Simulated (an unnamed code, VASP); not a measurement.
# BaTe in two plane-wave programs, part 2 of 2

One calculation is typed for both programs; each brings its own data sets. How far apart do they land? The cell is taken from a series of runs on this material, whose earlier steps may have relaxed, scaled, displaced or heated it; both programs get it as it stands.

VASP 6.6.1 and the unnamed code.

So far: The structure; VASP: relaxation of cell and atoms, LDA, spin-orbit coupling.

## (3) the unnamed code: relaxation of cell and atoms, LDA, spin-orbit coupling

Level of this step: the unnamed code beside VASP: Kohn-Sham DFT, plane waves, LDA, spin-orbit coupling (unnamed code).

The unnamed code runs on its fully relativistic PAW (standard-fr) files.

The same cell, functional (in two slightly different forms), mesh and smearing now go to the unnamed code, which takes its cutoff from its data sets.

Contents of input.yaml:

```yaml
crystal:
  lattice:
    - [0.0, 3.493, 3.493]
    - [3.493, 0.0, 3.493]
    - [3.493, 3.493, 0.0]
  atoms:
    - { symbol: Ba, position: [0.0, 0.0, 0.0] }
    - { symbol: Te, position: [0.5, 0.5, 0.5] }
kpoints:
  mp_grid: { grid: [6, 6, 6] }
hamiltonian:
  xc: lda
  pseudopotentials: { kind: paw_fr }
scf:
  occupations: { method: gaussian, width: 0.02 }
output:
  forces: true
  stress: true
  eigenvalues: true
  write_density: true
  write_potential: true
  elf: true
  volumetric_format: npy
magnetization:
  noncollinear: true
  spin_orbit: true
relax:
  adjacent_minimum: "off"
  f_tol: 0.005
  max_steps: 60
  cell: { stress_tol: 0.03 }
```

Run with:

```sh
$ dft run input.yaml --threads 4 --pin off --max-ram 8192MiB --backend cpu --events-out ev --progress --plain --runs-dir out
```

Numbers of over 12 decimals in the logs are rounded to 6 here.

Log:

```text
Engine: dft, aarch64-unknown-linux-gnu
Pseudopotentials: kind: paw_fr
Pseudopotential: Ba, paw_fr, valence charge 10, recommended cutoff 420 eV (normal), Ba.paw#standard-fr
Pseudopotential: Te, paw_fr, valence charge 16, recommended cutoff 420 eV (normal), Te.paw#standard-fr
Functional definition: SPW92
  exchange = slater_x
  correlation = pw_c
non-collinear run that drives no moment, with spin-orbit: no starting moment large enough to seed its density (crystal.atoms[].spin), no starting occupations that ask for one, no magnetisation constraint and no magnetic field, so the semilocal B_xc is pinned to zero
Crystal: 2 atoms, lattice volume = 85.237 Å³
Basis set: ecut = 420 eV, 1687 PW (Γ)
Bands: 34, of which v1, the nominal top of the filled ones, is band 26 counted from 1 (25 counted from 0)
Symmetry: 48 space group operations + 48 with time reversal
Magnetic group: BNS 225.117 (UNI 1619), of the structure as read, at distance tolerance 4.4e-5 Å
k-points: 16 of 216
Projection manifold: j_resolved (fully-relativistic pseudo-atomic orbitals)
Non-local potential: Ba, projectors of the file, l = 0: 3, l = 1: 4, l = 2: 4, l = 3: 4
Non-local potential: Te, projectors of the file, l = 0: 2, l = 1: 4, l = 2: 4, l = 3: 4
PAW form: soft (Blöchl's): semilocal exchange-correlation on the pseudo side does not see the compensation charge
PAW frozen core: Ba, regenerated for the run's functional, and the local potential with it (the file was generated under x = pbe(κ = 0.804, μ = 0.219515), c = pbe(β = 0.066725))
PAW frozen core: Te, regenerated for the run's functional, and the local potential with it (the file was generated under x = pbe(κ = 0.804, μ = 0.219515), c = pbe(β = 0.066725))
PAW one-centre angular grid: Ba, 194 points (default); XC on 64 Gauss nodes
PAW one-centre angular grid: Te, 590 points (default); XC on 64 Gauss nodes
Initial density: superposition of atomic densities (chi_scale 0.1, normalization cell, long waves kept (reshape's long-wave potential 0.00 eV rms))
Initial wavefunctions: pseudopotential atomic-orbital guess
Functional: x = slater, c = lda
SCF iter   1: F=—  HF=-12618.197922 eV  |F-HF|=—  |Δ(HF+E_count)|=         —  Δρ=2.89e-2  dr2=1.51e0  dr2_m=0.00e0 (ungated)  ethr=3.10e-3  |M|=0.00e0 ∫|m|=0.00e0 μB  |m|>n=0.0e0 m-floor=0.0e0 τ_xc=0.0e0  β_m=0.30  ⟨swp⟩=11.6  Hψ=1774  notcnv=0
preconditioner: auto → none  [insulator: Δε(μ)=0.503 eV  Ē_g=9.853 eV  σ=0.020 eV  W_gap=1.00  n_scr=14 (ndim 8)  ℏωp=13.9 eV  f_vac=0.000  D(μ)=0.00/eV (n_scr^D=0)  ε∞_Penn≈3.0]
SCF iter   2: F=—  HF=-12617.656267 eV  |F-HF|=—  |Δ(HF+E_count)|=   5.42e-1  Δρ=1.32e-2  dr2=2.22e-1  dr2_m=0.00e0 (ungated)  ethr=3.10e-3  |M|=0.00e0 ∫|m|=0.00e0 μB  |m|>n=0.0e0 m-floor=0.0e0 τ_xc=0.0e0  β_m=0.37  ⟨swp⟩=4.1  Hψ=635  notcnv=0  defer=42
SCF iter   3: F=—  HF=-12617.583808 eV  |F-HF|=—  |Δ(HF+E_count)|=   7.25e-2  Δρ=5.45e-3  dr2=3.18e-2  dr2_m=0.00e0 (ungated)  ethr=8.54e-4  |M|=0.00e0 ∫|m|=0.00e0 μB  |m|>n=0.0e0 m-floor=0.0e0 τ_xc=0.0e0  β_m=0.59  ⟨swp⟩=4.1  Hψ=539  notcnv=0  defer=42
SCF iter   4: F=—  HF=-12617.577004 eV  |F-HF|=—  |Δ(HF+E_count)|=   6.80e-3  Δρ=4.89e-4  dr2=1.56e-4  dr2_m=0.00e0 (ungated)  ethr=1.22e-4  |M|=0.00e0 ∫|m|=0.00e0 μB  |m|>n=0.0e0 m-floor=0.0e0 τ_xc=0.0e0  β_m=0.68  ⟨swp⟩=3.8  Hψ=430  notcnv=0  defer=42
SCF iter   5: F=—  HF=-12617.577013 eV  |F-HF|=—  |Δ(HF+E_count)|=   9.00e-6  Δρ=6.58e-5  dr2=8.67e-6  dr2_m=0.00e0 (ungated)  ethr=6.01e-7  |M|=0.00e0 ∫|m|=0.00e0 μB  |m|>n=0.0e0 m-floor=0.0e0 τ_xc=0.0e0  β_m=0.69  ⟨swp⟩=2.0  Hψ=448  notcnv=0  defer=42
SCF iter   6: F=—  HF=-12617.577028 eV  |F-HF|=—  |Δ(HF+E_count)|=   1.48e-5  Δρ=1.65e-5  dr2=1.27e-7  dr2_m=0.00e0 (ungated)  ethr=3.34e-8  |M|=0.00e0 ∫|m|=0.00e0 μB  |m|>n=0.0e0 m-floor=0.0e0 τ_xc=0.0e0  β_m=0.85  ⟨swp⟩=2.0  Hψ=345  notcnv=0  defer=42
SCF iter   7: F=-12617.577028 eV  HF=-12617.577028 eV  |F-HF|=4.19e-9  |Δ(HF+E_count)|=   8.86e-8  Δρ=1.95e-6  dr2=4.19e-9  dr2_m=0.00e0 (ungated)  ethr=3.85e-10  |M|=0.00e0 ∫|m|=0.00e0 μB  |m|>n=0.0e0 m-floor=0.0e0 τ_xc=0.0e0  ⟨swp⟩=16.8  Hψ=2379  notcnv=0
SCF 1 converged in 7 iterations: F = -12617.577028 eV  dr2 = 4.19e-9
  greatest PAW one-centre occupation: 0.999 electrons in one spin orbital (limit 2), on the Te atom at site 1 (counted from 0), in its partial waves of l = 2
relax step   1: F+E_penalty+E_count = -12617.57702772 eV  Δ(F+E_penalty+E_count) = +0.000e0 eV  max|allowed force component| = 3.543e-29 eV/Å  Δτ_max = 0.0000 Å  P = -1.634 GPa  Ω = 85.237 Å³  (7 SCF iters, dr2 threshold 1.00e-7 eV, accepted)
[...]
relax step   2: F+E_penalty+E_count = -12617.60047439 eV  Δ(F+E_penalty+E_count) = -2.345e-2 eV  max|allowed force component| = 2.397e-29 eV/Å  Δτ_max = 0.0000 Å  P = +0.046 GPa  Ω = 80.815 Å³  energy of the carried Pulay correction = +3.860e-4 eV  (5 SCF iters, dr2 threshold 2.00e-7 eV, accepted)
[...]
relax step   3: F+E_penalty+E_count = -12617.60047881 eV  Δ(F+E_penalty+E_count) = -4.417e-6 eV  max|allowed force component| = 1.473e-29 eV/Å  Δτ_max = 0.0000 Å  P = -0.004 GPa  Ω = 80.929 Å³  energy of the carried Pulay correction = +3.757e-4 eV  (4 SCF iters, dr2 threshold 5.21e-9 eV, accepted)
[...]
relax step   4: F+E_penalty+E_count = -12617.60011856 eV  Δ(F+E_penalty+E_count) = +3.603e-4 eV  max|allowed force component| = 1.602e-29 eV/Å  Δτ_max = 0.0000 Å  P = -0.006 GPa  Ω = 80.929 Å³  stress off target by 5.90e-3 GPa  SCF on the basis re-selected at this cell (its energy is not comparable with the rows above)  (5 SCF iters)
basis re-selected at this cell: Δ(F+E_penalty+E_count) = +3.603e-4 eV, ΔP = -0.002 GPa vs the last step (what re-selecting the basis moved, of the pressure what is left beyond the Pulay correction that the steps carried, after the strain that the cell walked since its last selection, with what the two solves' SCF thresholds leave and, on support functions, any second-order correction that the steps lacked; it is no m [...]
SCF converged after 5 iterations
Magnetization: |M| = 0.0000 μB,  M = (+0.0000, +0.0000, +0.0000) μB
Absolute magnetization: 0.0000 μB (∫|m|)
  site 0: m = (+0.0000, +0.0000, +0.0000) μB, |m| = 0.0000 μB  (R = 1.42 Å)
  site 1: m = (+0.0000, +0.0000, +0.0000) μB, |m| = 0.0000 μB  (R = 1.42 Å)
Free energy (F): -12617.600119 eV
Harris-Foulkes:  -12617.600119 eV  (|F-HF|=1.82e-12)
Internal energy: -12617.600119 eV  (E = F + TS)
E sigma→0 (E₀):  -12617.600119 eV
Fermi energy:    7.556087 eV
--- Per-component energies (eV) ---
  E_band       = -324.448677
  E_kinetic    = 352.435173
  E_local      = -1796.733628  (includes V_loc(G=0)·N_el)
  E_nonlocal   = -243.754000
  E_hartree    = 1014.391055
  E_xc         = -292.045317
  E_vxc        = -242.322835  (∫ρ·V_xc dr)
  E_paw        = -9575.712464  (= ΣΔE_a)
  E_vpaw       = -422.855260  (= ΣTr[D̂ρ^β])
  E_aug_tail   = -0.000215  (compensation charges beyond the density's cutoff)
  E_ewald      = -2077.149997
  E_core_change = 0.969274  (= ΣΔE_core)
  E_smearing   = -0.000000  (= −TS)
  E_closure    = 0.000000  (closes the sum)
  Σ components = -12617.600119   (vs F -12617.600119, Δ=0.00e0)
--- Forces (eV/Å), atoms counted from 1 ---
  atom   1  Ba    -0.00000000     0.00000000    -0.00000000
  atom   2  Te     0.00000000    -0.00000000    -0.00000000
  max |Σ_I F_I| component: 3.11e-29 eV/Å
--- Stress (GPa, compression-positive) ---
       -0.005905      -0.000000      -0.000000
       -0.000000      -0.005905      -0.000000
       -0.000000      -0.000000      -0.005905
  P = ⅓ Tr σ = -0.0059 GPa (-0.059 kbar)
--- Band table (eV; the first three rows and the last of 16) ---
  k-point 0: bands = [... 22 lower, 7.0188, 7.0188, 7.0188, 7.0188, 9.5875, 9.5875, 9.5875, 9.5875, ... 4 higher]
  k-point 1: bands = [... 22 lower, 6.3075, 6.3075, 6.5730, 6.5730, 9.6356, 9.6356, 9.9484, 9.9484, ... 4 higher]
  k-point 2: bands = [... 22 lower, 5.6122, 5.6122, 5.9670, 5.9670, 10.0527, 10.0527, 10.8611, 10.8611, ... 4 higher]
  k-point 15: bands = [... 22 lower, 5.8056, 5.8056, 6.0932, 6.0932, 9.1846, 9.1846, 11.2600, 11.2600, ... 4 higher]
--- Relaxed structure (3 steps of the walk, 3 accepted, 1 SCFs on fresh bases) ---
  F+E_penalty+E_count = -12617.60011856 eV   max|allowed force component| = 1.602e-29 eV/Å   (the final SCF, on the basis selected at the relaxed cell)
  cell:  # Å, volume = 80.9294 Å³
    - [0, 3.433144, 3.433144]
    - [3.433144, 0, 3.433144]
    - [3.433144, 3.433144, 0]
  atoms:
    - { symbol: Ba, position: [0, 0, 0] }
    - { symbol: Te, position: [0.5, 0.5, 0.5] }
```

It took 13 s on 4 threads of Arm Neoverse V1, shared host; peak memory 0.66 GiB.

## (4) Side by side

Known differences besides the potentials themselves: spin-orbit coupling enters by fully relativistic files in the unnamed code and inside the spheres in VASP; the two LDA forms differ slightly; the data sets hold 26 valence electrons in the unnamed code (on its fully relativistic PAW (standard-fr) files) and 16 in VASP; the cutoff is 420 eV in the unnamed code and 600 eV in VASP; VASP's log shows a relativistic correction to its local exchange, the unnamed code's none; the unnamed code adds a Pulay correction to the stress that steers its cell, VASP none. Total energies have different zeros and are not compared.

Both answers:

```
                                         quantity  unnamed  VASP  difference
                                      volume (Å³)   80.93  81.96     -1.25 %
edge a after relaxation, in the typed setting (Å)   4.855  4.876     -0.42 %
```

## (5) Outcome

* difference in volume (relaxation of cell and atoms, LDA, spin-orbit coupling): -1.3 %

**Reading.** The difference in volume is -1.3 % (relaxation of cell and atoms, LDA, spin-orbit coupling), at about the 1.2 % picked in this series as the mark of a large difference, as far as the stopping tolerances let one tell. The data sets hold unlike numbers of valence electrons (26 in the unnamed code and 16 in VASP), so part of the differences may come from the potentials. What causes the difference of the relaxation of cell and atoms, LDA, spin-orbit coupling pair stays open here. Such differences can come from data sets, numerical settings and the points named under the comparisons, not from the functional's error against experiment.

[Lines on the potential files, build, host, timing and source positions are cut from VASP's logs without a mark.]

[Logs are printed without paths, hosts, clocks, repeated set-up lines and the standing remarks that a program may print on its own settings, such as how far it seeks lower states.]

[Hosts, paths, dates, database ids (printed as entryN), source tags and the programs' standing remarks are cut or masked in the printed files.]

[VASP runs that did not converge can be left out without a line of their own.]
